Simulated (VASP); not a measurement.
# RuRh (P-6m2) in VASP: a series of runs

Runs on RuRh. Level: PBEsol. Tasks: single point.

Everything below comes from runs of VASP 6.6.1. Logs are shortened: lines on timing, memory, paths and dates and some standing lists are left out, and cuts for length are marked.

## (1) The cell of the first run

The structure is hexagonal, space group P-6m2 (No. 187). The conventional cell has a = 2.810 Å, b = 2.810 Å, c = 4.162 Å, α = 90.00°, β = 90.00°, γ = 120.00°. Within 3.5 Å of Ru (site symmetry -6m2) lie 6 Rh at 2.64 Å and 6 Ru at 2.81 Å. Rh (site symmetry -6m2) has 6 Ru at 2.64 Å and 6 Rh at 2.81 Å within 3.5 Å.

## (2) Single point, PBEsol (biaxial strain in the a-b plane: +4.5 %, then relaxed in part)

INCAR reads:

```
PREC     = Accurate       # precision mode
ENCUT    = 520            # plane-wave cutoff, eV
EDIFF    = 1E-6           # SCF threshold, eV
ISMEAR   = 0              # smearing method
SIGMA    = 0.1            # smearing width, eV
LREAL    = F              # projectors in reciprocal space
LASPH    = T              # aspherical terms in the spheres
NELM     = 100            # most SCF steps
ALGO     = Fast           # electronic algorithm
ISIF     = 2              # what is computed and relaxed
LWAVE    = F              # write WAVECAR
LCHARG   = T              # write CHGCAR
GGA      = PS             # functional
LELF     = T              # ELF
LVHAR    = T            
NBANDS   = 22             # bands
```

KPOINTS reads:

```
regular mesh
0
Gamma
  18 18 10
```

POSCAR reads:

```
RuRh
1.0
    2.8100352383      0.0000000000      0.0000000000
   -1.4050176191      2.4335619019      0.0000000000
    0.0000000000      0.0000000000      4.1615813357
Ru Rh
1 1
Direct
    0.0000000000      0.0000000000      0.5000000000
    0.6666666667      0.3333333333      0.0000000000
```

Potentials or basis: VASP PAW PBE potentials, release 64 (Ru_pv, Rh_pv).

Started as:

```
cat potpaw_PBE.64/Ru_pv/POTCAR potpaw_PBE.64/Rh_pv/POTCAR > POTCAR
mpirun -np 1 vasp_std > vasp.out
```

OUTCAR:

```text
PREC = Accurate
   ENCUT = 520
   EDIFF = 1E-6
   ISMEAR = 0
   LREAL = F
   LASPH = T
   NELM = 100
   ISIF = 2
   GGA = PS

 ion  position               nearest neighbor table
   1  0.000  0.000  0.500-   2 2.64   2 2.64   2 2.64   2 2.64   2 2.64   2 2.64
   2  0.667  0.333  0.000-   1 2.64   1 2.64   1 2.64   1 2.64   1 2.64   1 2.64

  LATTYP: Found a hexagonal cell.
 ALAT       =     2.8100352383
 C/A-ratio  =     1.4809712273

  Lattice vectors:

 A1 = (   2.8100352383,   0.0000000000,   0.0000000000)
 A2 = (  -1.4050176191,   2.4335619019,   0.0000000000)
 A3 = (   0.0000000000,   0.0000000000,   4.1615813357)

Analysis of symmetry for initial positions (statically):
=====================================================================
 Subroutine PRICEL returns:
 Original cell was already a primitive cell.

 Routine SETGRP: Setting up the symmetry group for a
 hexagonal supercell.

 Subroutine GETGRP returns: Found 12 space group operations
 (whereof 12 operations were pure point group operations)
 out of a pool of 24 trial point group operations.

The static configuration has the point symmetry D_3h.

Analysis of symmetry for dynamics (positions and initial velocities):
=====================================================================
 Subroutine PRICEL returns:
 Original cell was already a primitive cell.

 Routine SETGRP: Setting up the symmetry group for a
 hexagonal supercell.

 Subroutine GETGRP returns: Found 12 space group operations
 (whereof 12 operations were pure point group operations)
 out of a pool of 24 trial point group operations.

The dynamic configuration has the point symmetry D_3h.

 Subroutine INISYM returns: Found 12 space group operations
 (whereof 12 operations are pure point group operations),
 and found     1 'primitive' translations

----------------------------------------------------------------------------------------

                                     Primitive cell

  volume of cell :      28.4585

  direct lattice vectors                    reciprocal lattice vectors
     2.810035238  0.000000000  0.000000000     0.355867423  0.205460153  0.000000000
    -1.405017619  2.433561902  0.000000000     0.000000000  0.410920305  0.000000000
     0.000000000  0.000000000  4.161581336     0.000000000  0.000000000  0.240293273

  length of vectors
     2.810035238  2.810035238  4.161581336     0.410920305  0.410920305  0.240293273

  position of ions in fractional coordinates (direct lattice)
     0.000000000  0.000000000  0.500000000
     0.666666667  0.333333333  0.000000000

  ion indices of the primitive-cell ions
   primitive index   ion index
                 1           1
                 2           2

----------------------------------------------------------------------------------------

 KPOINTS: regular mesh

Automatic generation of k-mesh.
 Grid dimensions read from file:
 generate k-points for:   18   18   10

 Generating k-lattice:

  Cartesian coordinates                     Fractional coordinates (reciprocal lattice)
     0.019770412  0.011414453  0.000000000     0.055555556 -0.000000000  0.000000000
     0.000000000  0.022828906  0.000000000     0.000000000  0.055555556  0.000000000
     0.000000000  0.000000000  0.024029327     0.000000000  0.000000000  0.100000000

  Length of vectors
     0.022828906  0.022828906  0.024029327

  Shift w.r.t. Gamma in fractional coordinates (k-lattice)
     0.000000000  0.000000000  0.000000000

 Subroutine IBZKPT returns following result:
 ===========================================

 Found    222 irreducible k-points:

 Following reciprocal coordinates:
            Coordinates               Weight
  0.000000  0.000000  0.000000      1.000000
  0.055556  0.000000  0.000000      6.000000
  0.111111  0.000000  0.000000      6.000000
  0.166667  0.000000  0.000000      6.000000
  0.222222  0.000000  0.000000      6.000000
  0.277778  0.000000  0.000000      6.000000
[... 16 lines left out ...]
  0.333333  0.111111  0.000000     12.000000
  0.388889  0.111111  0.000000     12.000000
 [... further k-points ...]
   k-points           NKPTS =    222   k-points in BZ     NKDIM =    222   number of bands    NBANDS=     22
   number of dos      NEDOS =    301   number of ions     NIONS =      2
   total plane-waves  NPLWV =  18432
   dimension x,y,z NGX =    24 NGY =   24 NGZ =   32
   dimension x,y,z NGXF=    48 NGYF=   48 NGZF=   64
   ions per type =               1   1
   NGX,Y,Z   is equivalent  to a cutoff of  14.20, 14.20, 12.78 a.u.
   NGXF,Y,Z  is equivalent  to a cutoff of  28.40, 28.40, 25.57 a.u.
 SYSTEM =  unknown system
   PREC   = accura    normal or accurate (medium, high low for compatibility)
   ISTART =      0    job   : 0-new  1-cont  2-samecut
   ICHARG =      2    charge: 1-file 2-atom 10-const
   ISPIN  =      1    spin polarized calculation?
   LNONCOLLINEAR =      F non collinear calculations
   LSORBIT =      F    spin-orbit coupling
   LASPH  =      T    aspherical Exc in radial PAW
   ENCUT  =  520.0 eV  38.22 Ry    6.18 a.u.   5.22  5.22  7.74*2*pi/ulx,y,z
   NELM   =    100;   NELMIN=  2; NELMDL= -5     # of ELM steps
   EDIFF  = 0.1E-05   stopping-criterion for ELM
   LREAL  =      F    real-space projection
[... 7 lines left out ...]
   TEBEG  =    0.0;   TEEND  =   0.0 temperature during run
   PSTRESS=    0.0 pullay stress
   NELECT =      29.0000    total number of electrons
   NUPDOWN=      -1.0000    fix difference up-down
   EMIN   =  10.00;   EMAX   =-10.00  energy-range for DOS
   EFERMI =   0.00;   METHOD = LEGACY
   ISMEAR =     0;   SIGMA  =   0.10  broadening in eV -4-tet -1-fermi 0-gaus
   EFERMI_NEDOS =   21; number of points for ismear=-14 and -15
   IALGO  =     68    algorithm
   IMIX   =      4    mixing-type and parameters
     AMIX     =   0.40;   BMIX     =  1.00
     AMIX_MAG =   1.60;   BMIX_MAG =  1.00
  volume/ion in A,a.u.               =      14.23        96.02
  Fermi-wavevector in a.u.,A,eV,Ry     =   1.647416  3.113165 36.925938  2.713980
  Thomas-Fermi vector in A             =   2.736879
   LORBIT       =      0    0 simple, 1 ext, 2 COOP (PROOUT), +10 PAW based schemes
   GGA     = PS    functional components
   LHFCALC =     F    Hartree Fock is set to
   AEXX    =    0.0000 exact exchange contribution
   IVDW    =     0    specifies the selected vdW correction
   LEPSILON=     F    determine dielectric tensor
   LRPA    =     F    only Hartree local field effects (RPA)
 non-spin polarized calculation
 RMM-DIIS sequential band-by-band and
 Gauss-broadening in eV      SIGMA  =   0.10
  energy-cutoff  :      520.00
  volume of cell :       28.46
 maximum number of plane-waves:       779
 NGX is ok and might be reduce to    24
   NGX = 11   NGY = 11   NGZ = 15

 number of electron      28.9999993 magnetization

 Free energy of the ion-electron system (eV)
  ---------------------------------------------------
  ext. energy  EPLUGINS =         0.00000000
  ---------------------------------------------------
  free energy    TOTEN  =       -18.08586053 eV

  energy without entropy =      -18.07503753  energy(sigma->0) =      -18.08044903

 E-fermi :  11.6764     XC(G=0): -13.9890

 val. band max:       11.6738594485   @ k =   0.5000   0.0000   0.1000
 cond. band min:      11.6807009303   @ k =   0.5000   0.0000   0.0000
 fundamental gap:      0.0068414818
 Fermi energy:        11.6763538126

 k-point     1 :       0.0000    0.0000    0.0000
  band No.  band energies     occupation
      1     -35.3647      2.00000
      2     -34.9129      2.00000
      3     -34.9129      2.00000
      4     -31.3472      2.00000
      5     -31.0198      2.00000
      6     -31.0198      2.00000
[... 14 lines left out ...]
     21      26.4712      0.00000
     22      30.1833      0.00000

 k-point     2 :       0.0556    0.0000    0.0000
  band No.  band energies     occupation
      1     -35.3620      2.00000
      2     -34.9239      2.00000
      3     -34.9157      2.00000
      4     -31.3469      2.00000
      5     -31.0357      2.00000
      6     -31.0235      2.00000
[... 14 lines left out ...]
     21      26.6125      0.00000
     22      30.1399      0.00000

 k-point     3 :       0.1111    0.0000    0.0000
  band No.  band energies     occupation
      1     -35.3542      2.00000
      2     -34.9555      2.00000
      3     -34.9235      2.00000
      4     -31.3460      2.00000
      5     -31.0810      2.00000
      6     -31.0339      2.00000
[... 14 lines left out ...]
     21      26.9028      0.00000
     22      29.7976      0.00000

 k-point     4 :       0.1667    0.0000    0.0000
  band No.  band energies     occupation
      1     -35.3422      2.00000
      2     -35.0037      2.00000
      3     -34.9356      2.00000
      4     -31.3446      2.00000
      5     -31.1501      2.00000
      6     -31.0498      2.00000
[... 14 lines left out ...]
     21      26.6030      0.00000
     22      29.2731      0.00000

 k-point     5 :       0.2222    0.0000    0.0000
  band No.  band energies     occupation
      1     -35.3274      2.00000
      2     -35.0624      2.00000
      3     -34.9503      2.00000
      4     -31.3430      2.00000
      5     -31.2340      2.00000
      6     -31.0693      2.00000
[... 417 lines left out ...]
 k-point    22 :       0.2778    0.1111    0.0000
  band No.  band energies     occupation
      1     -35.2928      2.00000
      2     -35.1813      2.00000
      3     -35.0016      2.00000
      4     -31.4021      2.00000
      5     -31.3390      2.00000
      6     -31.1394      2.00000
[... 14 lines left out ...]
     21      21.9882      0.00000
     22      23.9271      0.00000

 k-point    23 :       0.3333    0.1111    0.0000
  band No.  band energies     occupation
      1     -35.2814      2.00000
      2     -35.2220      2.00000
      3     -35.0165      2.00000
      4     -31.4594      2.00000
      5     -31.3377      2.00000
      6     -31.1595      2.00000
[... 14 lines left out ...]
     21      22.2720      0.00000
     22      23.0164      0.00000

 k-point    24 :       0.3889    0.1111    0.0000
  band No.  band energies     occupation
      1     -35.2739      2.00000
      2     -35.2485      2.00000
      3     -35.0262      2.00000
      4     -31.4965      2.00000
      5     -31.3368      2.00000
      6     -31.1727      2.00000
[... 14 lines left out ...]
     21      22.3932      0.00000
     22      23.2578      0.00000

 [... further k-points ...]

------------------------ aborting loop because EDIFF is reached ----------------------------------------

  FORCE on cell =-STRESS in cart. coord.  units (eV):
  Direction    XX          YY          ZZ          XY          YZ          ZX
  --------------------------------------------------------------------------------------
  -------------------------------------------------------------------------------------
  Total       -3.8202907     -3.8202907     -0.0186005     -0.0000000      0.0000000     -0.0000000
  in kB     -215.0772342   -215.0772342     -1.0471844     -0.0000000      0.0000000     -0.0000000
  external PRESSURE =    -143.7338843 kB  Pullay stress =       0.0000000 kB

 VOLUME and BASIS-vectors are now :
 -----------------------------------------------------------------------------
  energy-cutoff  :      520.00
  volume of cell :       28.46
      direct lattice vectors                 reciprocal lattice vectors
     2.810035238  0.000000000  0.000000000     0.355867423  0.205460153  0.000000000
    -1.405017619  2.433561902  0.000000000     0.000000000  0.410920305  0.000000000
     0.000000000  0.000000000  4.161581336     0.000000000  0.000000000  0.240293273

 POSITION                                       TOTAL-FORCE (eV/Angst)
 -----------------------------------------------------------------------------------
      0.00000      0.00000      2.08079        -0.000000      0.000000      0.000000
      1.40502      0.81119      0.00000         0.000000      0.000000      0.000000
 -----------------------------------------------------------------------------------
    total drift:                               -0.000000      0.000000      0.000000

  FREE ENERGIE OF THE ION-ELECTRON SYSTEM (eV)
  ---------------------------------------------------
  free  energy   TOTEN  =       -18.0858605349 eV

  energy  without entropy=      -18.0750375297  energy(sigma->0) =      -18.08044903
```

It took 46 s on 1 thread of Intel Xeon 6975P-C (Granite Rapids), shared host; peak memory 0.25 GiB.

What came out:

* Free energy: -18.0859 eV
* Pressure: -14.4 GPa
* Band gap on the k mesh: zero (an odd number of electrons rules out a gap without spin polarisation)

Stress tensor (GPa, compression positive):
```
-21.51   0.00   0.00
  0.00 -21.51   0.00
  0.00   0.00  -0.10
```

Caveat: the cell differs from its parent crystal (biaxial strain in the a-b plane: +4.5 %, then relaxed in part); the cell stands under tension; the PAW data sets were made with another functional, which shifts forces and pressure a little.

(Continued in part 2 of 2.)
